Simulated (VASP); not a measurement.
# BaScO2F (P4/mmm) in VASP: a series of runs, part 2 of 2

VASP 6.6.1.

## Step 4: Single point, PBEsol (strain +0.040 along x and y, +0.000 along z)

INCAR

```
SYSTEM = BaScO2F
ALGO = Normal
EDIFF = 1E-6
ENCUT = 520
GGA = PS
ISIF = 2
ISMEAR = 0
LASPH = .True.
LCHARG = .True.
LELF = .True.
LREAL = .False.
LVHAR = .True.
LWAVE = .False.
NBANDS = 28
NELM = 100
PREC = Accurate
SIGMA = 0.05
```

KPOINTS

```
k-points
0
Gamma
  6 6 6
  0 0 0
```

POSCAR

```
BaScO2F
1.0
    4.3752248800      0.0000000000      0.0000000000
    0.0000000000      4.3752248800      0.0000000000
    0.0000000000      0.0000000000      4.2114130000
Ba Sc O F
1 1 2 1
Direct
    0.5000000000      0.5000000000      0.5000000000
    0.0000000000      0.0000000000      0.0000000000
    0.5000000000      0.0000000000      0.0000000000
    0.0000000000      0.5000000000      0.0000000000
    0.0000000000      0.0000000000      0.5000000000
```

Potentials or basis: VASP PAW PBE potentials, release 64 (Ba_sv, Sc_sv, O, F).

On the command line:

```console
$ cat potpaw_PBE.64/Ba_sv/POTCAR potpaw_PBE.64/Sc_sv/POTCAR potpaw_PBE.64/O/POTCAR potpaw_PBE.64/F/POTCAR > POTCAR
$ mpirun -np 1 vasp_std > vasp.out
```

OUTCAR:

```text
SYSTEM = BaScO2F
   EDIFF = 1E-6
   ENCUT = 520
   GGA = PS
   ISIF = 2
   ISMEAR = 0
   LASPH = .True.
   LREAL = .False.
   NELM = 100
   PREC = Accurate

 ion  position               nearest neighbor table
   1  0.500  0.500  0.500-   3 3.04   4 3.04   3 3.04   4 3.04   3 3.04   3 3.04   4 3.04   4 3.04
                             5 3.09   5 3.09   5 3.09   5 3.09   2 3.74   2 3.74   2 3.74   2 3.74
   2  0.000  0.000  0.000-   5 2.11   5 2.11   3 2.19   4 2.19   4 2.19   3 2.19   1 3.74   1 3.74
                             1 3.74   1 3.74   1 3.74   1 3.74   1 3.74   1 3.74
   3  0.500  0.000  0.000-   2 2.19   2 2.19   1 3.04   1 3.04   1 3.04   1 3.04
   4  0.000  0.500  0.000-   2 2.19   2 2.19   1 3.04   1 3.04   1 3.04   1 3.04
[... 952 lines left out ...]
  Total       -6.8607712     -6.8607712     -3.8630425      0.0000000      0.0000000      0.0000000
  in kB     -136.3499310   -136.3499310    -76.7735238      0.0000000      0.0000000      0.0000000
  external PRESSURE =    -116.4911286 kB  Pullay stress =       0.0000000 kB

 VOLUME and BASIS-vectors are now :
 -----------------------------------------------------------------------------
  energy-cutoff  :      520.00
  volume of cell :       80.62
      direct lattice vectors                 reciprocal lattice vectors
     4.375224880  0.000000000  0.000000000     0.228559680  0.000000000  0.000000000
     0.000000000  4.375224880  0.000000000     0.000000000  0.228559680  0.000000000
     0.000000000  0.000000000  4.211413000     0.000000000  0.000000000  0.237449996

 POSITION                                       TOTAL-FORCE (eV/Angst)
 -----------------------------------------------------------------------------------
      2.18761      2.18761      2.10571         0.000000      0.000000      0.000000
      0.00000      0.00000      0.00000         0.000000      0.000000      0.000000
      2.18761      0.00000      0.00000         0.000000      0.000000      0.000000
      0.00000      2.18761      0.00000         0.000000      0.000000      0.000000
      0.00000      0.00000      2.10571         0.000000      0.000000      0.000000
 -----------------------------------------------------------------------------------
    total drift:                                0.000000      0.000000     -0.000000

  FREE ENERGIE OF THE ION-ELECTRON SYSTEM (eV)
  ---------------------------------------------------
  free  energy   TOTEN  =       -37.9199764883 eV

  energy  without entropy=      -37.9199764883  energy(sigma->0) =      -37.91997649
```

stdout:

```text
POSCAR found type information on POSCAR BaScO F
 POSCAR found :  4 types and       5 ions
 scaLAPACK will be used
 -----------------------------------------------------------------------------
|                                                                             |
|                                                                             |
|     You enforced a specific xc type in the INCAR file but a different       |
|     I HOPE YOU KNOW WHAT YOU ARE DOING!                                     |
|                                                                             |
 -----------------------------------------------------------------------------

 LDA part: xc-table for (Slater+PW92), standard interpolation
 POSCAR, INCAR and KPOINTS ok, starting setup
 FFT: planning ... GRIDC
 FFT: planning ... GRID_SOFT
 FFT: planning ... GRID
 WAVECAR not read
 entering main loop
```

Wall time 51 s (1 thread of Intel Xeon Platinum 8488C (Sapphire Rapids), shared host); peak memory 0.26 GiB.

Results:

- Free energy: -37.9200 eV
- Pressure: -11.6 GPa
- Band gap on the k mesh: 2.84 eV (least direct gap 3.20 eV)

Levels at points of the mesh, in eV from the valence-band top:
```csv
k point,band 16,band 17,band 18,band 19,band 20,band 21,band 22,band 23,band 24,band 25
"(0.00, 0.00, 0.00)",-1.57,-0.98,-0.88,-0.36,-0.36,2.84,2.84,2.93,3.17,3.77
"(0.50, 0.00, 0.00)",-1.57,-1.44,-1.44,-1.30,-1.19,3.10,4.23,4.45,4.55,4.66
"(0.50, 0.50, 0.00)",-3.09,-2.55,-1.98,-1.98,-0.10,4.11,4.24,4.24,4.84,6.11
"(0.00, 0.00, 0.50)",-2.13,-2.05,-1.69,-0.53,-0.53,3.33,3.83,3.83,5.06,5.18
"(0.50, 0.00, 0.50)",-1.93,-1.58,-1.27,-1.06,-0.85,3.59,4.47,4.60,5.11,5.91
"(0.50, 0.50, 0.50)",-2.53,-2.04,-1.10,-1.10,0.00,4.09,4.69,4.69,5.09,5.13
```

Caveat: the cell differs from its parent crystal (strain +0.040 along x and y, +0.000 along z); the cell stands under tension; the PAW data sets were made with another functional, which shifts forces and pressure a little; spin-orbit coupling is left out, which moves the levels of the heavy elements. A k mesh can miss the band edges.

## Step 5: Single point, PBEsol (strain +0.080 along x and y, -0.040 along z)

INCAR

```
SYSTEM = BaScO2F
PREC = Accurate
ENCUT = 520
EDIFF = 1E-6
ISMEAR = 0
SIGMA = 0.05
LREAL = .FALSE.
LASPH = .TRUE.
NELM = 80
ALGO = Normal
ISIF = 2
LWAVE = .FALSE.
LCHARG = .TRUE.
GGA = PS
LELF = .TRUE.
LVHAR = .TRUE.
NBANDS = 28
```

KPOINTS

```
Automatic mesh
0
G
  6 6 6
  0 0 0
```

POSCAR, as its differences from that of step 4:

```diff
@@ -2,5 +2,5 @@
 1.0
-    4.3752248800      0.0000000000      0.0000000000
-    0.0000000000      4.3752248800      0.0000000000
-    0.0000000000      0.0000000000      4.2114130000
+    4.5435027600      0.0000000000      0.0000000000
+    0.0000000000      4.5435027600      0.0000000000
+    0.0000000000      0.0000000000      4.0429564800
 Ba Sc O F
```

On the command line:

```console
$ cat potpaw_PBE.64/Ba_sv/POTCAR potpaw_PBE.64/Sc_sv/POTCAR potpaw_PBE.64/O/POTCAR potpaw_PBE.64/F/POTCAR > POTCAR
$ mpirun -np 1 vasp_std > vasp.out
```

It took 50 s on 1 thread of Intel Xeon Platinum 8488C (Sapphire Rapids), shared host; peak memory 0.25 GiB.

Results (log left out):

- Free energy: -37.4037 eV
- Pressure: -12.9 GPa
- Band gap on the k mesh: 2.73 eV (least direct gap 3.01 eV)

Stress tensor (GPa, compression positive):
```
-18.34   0.00   0.00
  0.00 -18.34   0.00
  0.00   0.00  -1.99
```

Levels at points of the mesh, in eV from the valence-band top:
```csv
k point,band 18,band 19,band 20,band 21,band 22,band 23
"(0.00, 0.00, 0.00)",-0.57,-0.28,-0.28,2.73,2.86,2.86
"(0.50, 0.00, 0.00)",-1.05,-1.03,-1.03,3.03,3.91,4.08
"(0.50, 0.50, 0.00)",-1.48,-1.48,-0.15,3.92,3.92,4.40
"(0.00, 0.00, 0.50)",-1.48,-0.49,-0.49,3.18,3.92,3.92
"(0.50, 0.00, 0.50)",-1.18,-0.84,-0.65,3.69,4.12,4.49
"(0.50, 0.50, 0.50)",-0.79,-0.79,0.00,4.21,4.55,4.55
```

Caveat: the cell differs from its parent crystal (strain +0.080 along x and y, -0.040 along z); the cell stands under tension; the PAW data sets were made with another functional, which shifts forces and pressure a little; spin-orbit coupling is left out, which moves the levels of the heavy elements. A k mesh can miss the band edges.

## Step 6: Single point, PBEsol (strain +0.080 along x and y, +0.000 along z)

INCAR

```
SYSTEM = BaScO2F
PREC = Accurate
ENCUT = 520
EDIFF = 1E-6
ISMEAR = 0
SIGMA = 0.05
LREAL = .FALSE.
LASPH = .TRUE.
NELM = 100
ALGO = Normal
ISIF = 2
LWAVE = .FALSE.
LCHARG = .FALSE.
GGA = PS
NBANDS = 28
```

KPOINTS

```
regular mesh
0
G
  6 6 6
  0 0 0
```

POSCAR, as its differences from that of step 5:

```diff
@@ -4,3 +4,3 @@
     0.0000000000      4.5435027600      0.0000000000
-    0.0000000000      0.0000000000      4.0429564800
+    0.0000000000      0.0000000000      4.2114130000
 Ba Sc O F
```

Potentials or basis: VASP PAW PBE potentials, release 64 (Ba_sv, Sc_sv, O, F).

On the command line:

```console
$ cat potpaw_PBE.64/Ba_sv/POTCAR potpaw_PBE.64/Sc_sv/POTCAR potpaw_PBE.64/O/POTCAR potpaw_PBE.64/F/POTCAR > POTCAR
$ mpirun -np 1 vasp_std > vasp.out
```

Run time: 50 s. Hardware: 1 thread of Intel Xeon Platinum 8488C (Sapphire Rapids), shared host; peak memory 0.27 GiB.

It converged, with:

| Item | Value |
| --- | --- |
| Free energy | -37.2756 eV |
| Pressure | -15.8 GPa |
| Band gap on the k mesh | 2.69 eV (least direct gap 3.02 eV) |

Stress tensor (GPa, compression positive):
```
-18.89   0.00   0.00
  0.00 -18.89   0.00
  0.00   0.00  -9.62
```

Levels at points of the mesh, in eV from the valence-band top:
```csv
k point,band 18,band 19,band 20,band 21,band 22,band 23
"(0.00, 0.00, 0.00)",-0.67,-0.33,-0.33,2.69,2.69,2.70
"(0.50, 0.00, 0.00)",-1.17,-1.16,-1.11,2.87,3.77,3.96
"(0.50, 0.50, 0.00)",-1.61,-1.61,-0.11,3.79,3.79,3.99
"(0.00, 0.00, 0.50)",-1.46,-0.52,-0.52,3.06,3.57,3.57
"(0.50, 0.00, 0.50)",-1.24,-0.94,-0.75,3.37,3.99,4.19
"(0.50, 0.50, 0.50)",-0.93,-0.93,0.00,4.01,4.25,4.25
```

Caveat: the cell differs from its parent crystal (strain +0.080 along x and y, +0.000 along z); the cell stands under tension; the PAW data sets were made with another functional, which shifts forces and pressure a little; spin-orbit coupling is left out, which moves the levels of the heavy elements.

## Step 7: Summary

| cell | gap on the mesh (eV) | pressure (GPa) |
| --- | --- | --- |
| a = 4.544, b = 4.544, c = 3.874 Å, 5 atoms | 2.76 | -8.5 |
| a = 4.207, b = 4.207, c = 4.548 Å, 5 atoms | 2.49 | -10.1 |
| a = 4.375, b = 4.375, c = 4.211 Å, 5 atoms | 2.84 | -11.6 |
| a = 4.544, b = 4.544, c = 4.043 Å, 5 atoms | 2.73 | -12.9 |
| a = 4.544, b = 4.544, c = 4.211 Å, 5 atoms | 2.69 | -15.8 |

Alike in all rows: task single point; level PBEsol; potentials or basis VASP PAW PBE potentials, release 64 (Ba_sv, Sc_sv, O, F); no spin polarisation; k mesh 6 × 6 × 6; cutoff (eV) 520; smearing gaussian 0.05 eV.

Caveats: the cell stands under tension; the PAW data sets were made with another functional, which shifts forces and pressure a little; spin-orbit coupling is left out, which moves the levels of the heavy elements.

Total energies depend on the potentials used, so only differences within one code and one set of settings carry meaning.
